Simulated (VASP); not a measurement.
# ScCu (Pm-3m) in VASP: further runs, part 2 of 2

VASP 6.6.1.

## Step 3: Relaxation of cell and atoms, r2SCAN

This run uses another cell than the first one, of 17.02 Å³/atom.

File POSCAR:

```
ScCu
1.0
    3.2408681000      0.0000000000      0.0000000000
    0.0000000000      3.2408681000      0.0000000000
    0.0000000000      0.0000000000      3.2408681000
Sc Cu
1 1
Direct
    0.5000000000      0.5000000000      0.5000000000
    0.0000000000      0.0000000000      0.0000000000
```

File INCAR.step1:

```
ALGO     = Normal         # electronic algorithm
EDIFF    = 1E-4           # SCF threshold, eV
ENCUT    = 600            # plane-wave cutoff, eV
GGA      = PE             # functional
ISMEAR   = -1             # smearing method
LASPH    = True           # aspherical terms in the spheres
LCHARG   = False          # write CHGCAR
LREAL    = False          # projectors in reciprocal space
LWAVE    = True           # write WAVECAR
NELM     = 60             # most SCF steps
PREC     = Accurate       # precision mode
SIGMA    = 0.05           # smearing width, eV
```

File INCAR.step2:

```
ALGO     = Normal         # electronic algorithm
EDIFF    = 1E-6           # SCF threshold, eV
EDIFFG   = -0.01          # ionic threshold
ENCUT    = 600            # plane-wave cutoff, eV
IBRION   = 2              # ionic algorithm
ISIF     = 3              # what is computed and relaxed
ISMEAR   = -1             # smearing method
ISTART   = 1            
LASPH    = True           # aspherical terms in the spheres
LCHARG   = False          # write CHGCAR
LMIXTAU  = True         
LREAL    = False          # projectors in reciprocal space
LWAVE    = False          # write WAVECAR
METAGGA  = R2SCAN         # meta-GGA
NELM     = 60             # most SCF steps
NSW      = 80             # ionic steps
PREC     = Accurate       # precision mode
SIGMA    = 0.05           # smearing width, eV
```

File KPOINTS:

```
k-points
0
Gamma
  12 12 12
```

Potentials or basis: VASP PAW PBE potentials, release 64 (Sc_sv, Cu).

The run is started by

```
$ cat potpaw_PBE.64/Sc_sv/POTCAR potpaw_PBE.64/Cu/POTCAR > POTCAR
$ cp INCAR.step1 INCAR
$ mpirun -np 1 vasp_std > vasp.out
$ cp INCAR.step2 INCAR
$ mpirun -np 1 vasp_std > vasp.out
```

OUTCAR:

```text
EDIFF = 1E-6
   EDIFFG = -0.01
   ENCUT = 600
   IBRION = 2
   ISIF = 3
   ISMEAR = -1
   ISTART = 1
   LASPH = True
   LREAL = False
   METAGGA = R2SCAN
   NELM = 60
   NSW = 80
   PREC = Accurate

 ion  position               nearest neighbor table
   1  0.500  0.500  0.500-   2 2.81   2 2.81   2 2.81   2 2.81   2 2.81   2 2.81   2 2.81   2 2.81

   2  0.000  0.000  0.000-   1 2.81   1 2.81   1 2.81   1 2.81   1 2.81   1 2.81   1 2.81   1 2.81

  LATTYP: Found a simple cubic cell.
 ALAT       =     3.2408681000

  Lattice vectors:

[... 667 lines left out ...]

  FORCE on cell =-STRESS in cart. coord.  units (eV):
  Direction    XX          YY          ZZ          XY          YZ          ZX
  --------------------------------------------------------------------------------------
  -------------------------------------------------------------------------------------
  Total       -0.0132593     -0.0132593     -0.0132593      0.0000000     -0.0000000      0.0000000
  in kB       -0.6230356     -0.6230356     -0.6230356      0.0000000     -0.0000000      0.0000000
  external PRESSURE =      -0.6230356 kB  Pullay stress =       0.0000000 kB

 VOLUME and BASIS-vectors are now :
 -----------------------------------------------------------------------------
  energy-cutoff  :      600.00
  volume of cell :       34.10
      direct lattice vectors                 reciprocal lattice vectors
     3.242695804  0.000000000 -0.000000000     0.308385387  0.000000000  0.000000000
    -0.000000000  3.242695804  0.000000000    -0.000000000  0.308385387  0.000000000
    -0.000000000 -0.000000000  3.242695804     0.000000000 -0.000000000  0.308385387

 POSITION                                       TOTAL-FORCE (eV/Angst)
 -----------------------------------------------------------------------------------
      1.62135      1.62135      1.62135        -0.000000     -0.000000      0.000000
      0.00000      0.00000      0.00000         0.000000      0.000000      0.000000
 -----------------------------------------------------------------------------------
    total drift:                               -0.000000      0.000000      0.000000

  FREE ENERGIE OF THE ION-ELECTRON SYSTEM (eV)
  ---------------------------------------------------
  free  energy   TOTEN  =       -22.7526126721 eV

  energy  without entropy=      -22.7454865465  energy(sigma->0) =      -22.74904961

 reached required accuracy - stopping structural energy minimisation
```

OUTCAR.step1:

```text
EDIFF = 1E-4
   ENCUT = 600
   GGA = PE
   ISMEAR = -1
   LASPH = True
[... 654 lines left out ...]
      1.62043      1.62043      1.62043         0.000000      0.000000      0.000000
      0.00000      0.00000      0.00000         0.000000      0.000000      0.000000
 -----------------------------------------------------------------------------------
    total drift:                               -0.000000      0.000000      0.000000

  FREE ENERGIE OF THE ION-ELECTRON SYSTEM (eV)
  ---------------------------------------------------
  free  energy   TOTEN  =       -10.5327226189 eV

  energy  without entropy=      -10.5250271288  energy(sigma->0) =      -10.52887487
```

Wall time 2.4 min (1 thread of Intel Xeon 6975P-C (Granite Rapids), shared host); peak memory 0.21 GiB.

Results:

```yaml
Free_energy: -22.7526 eV
Relaxed_volume: 17.05 Å³/atom
Relaxed_cell: a = 3.243 Å, b = 3.243 Å, c = 3.243 Å, α = 90.00°, β = 90.00°, γ = 90.00°
Space_group_after_relaxing_to_0.1_Å: Pm-3m (No. 221)
Energy_gained_by_relaxing: 0.0 meV/atom
Ionic_steps: 2
Pressure_after_relaxing: -0.1 GPa
Band_gap_on_the_k_mesh: zero (bands 11 and 12 overlap by 2.26 eV)
```

Final structure:
```
Sc Cu
1.0
     3.24270    0.00000    0.00000
     0.00000    3.24270    0.00000
     0.00000    0.00000    3.24270
Sc Cu
1 1
Direct
  0.50000 0.50000 0.50000
  0.00000 0.00000 0.00000
```

Caveat: the PAW data sets were made with another functional, which shifts forces and pressure a little.
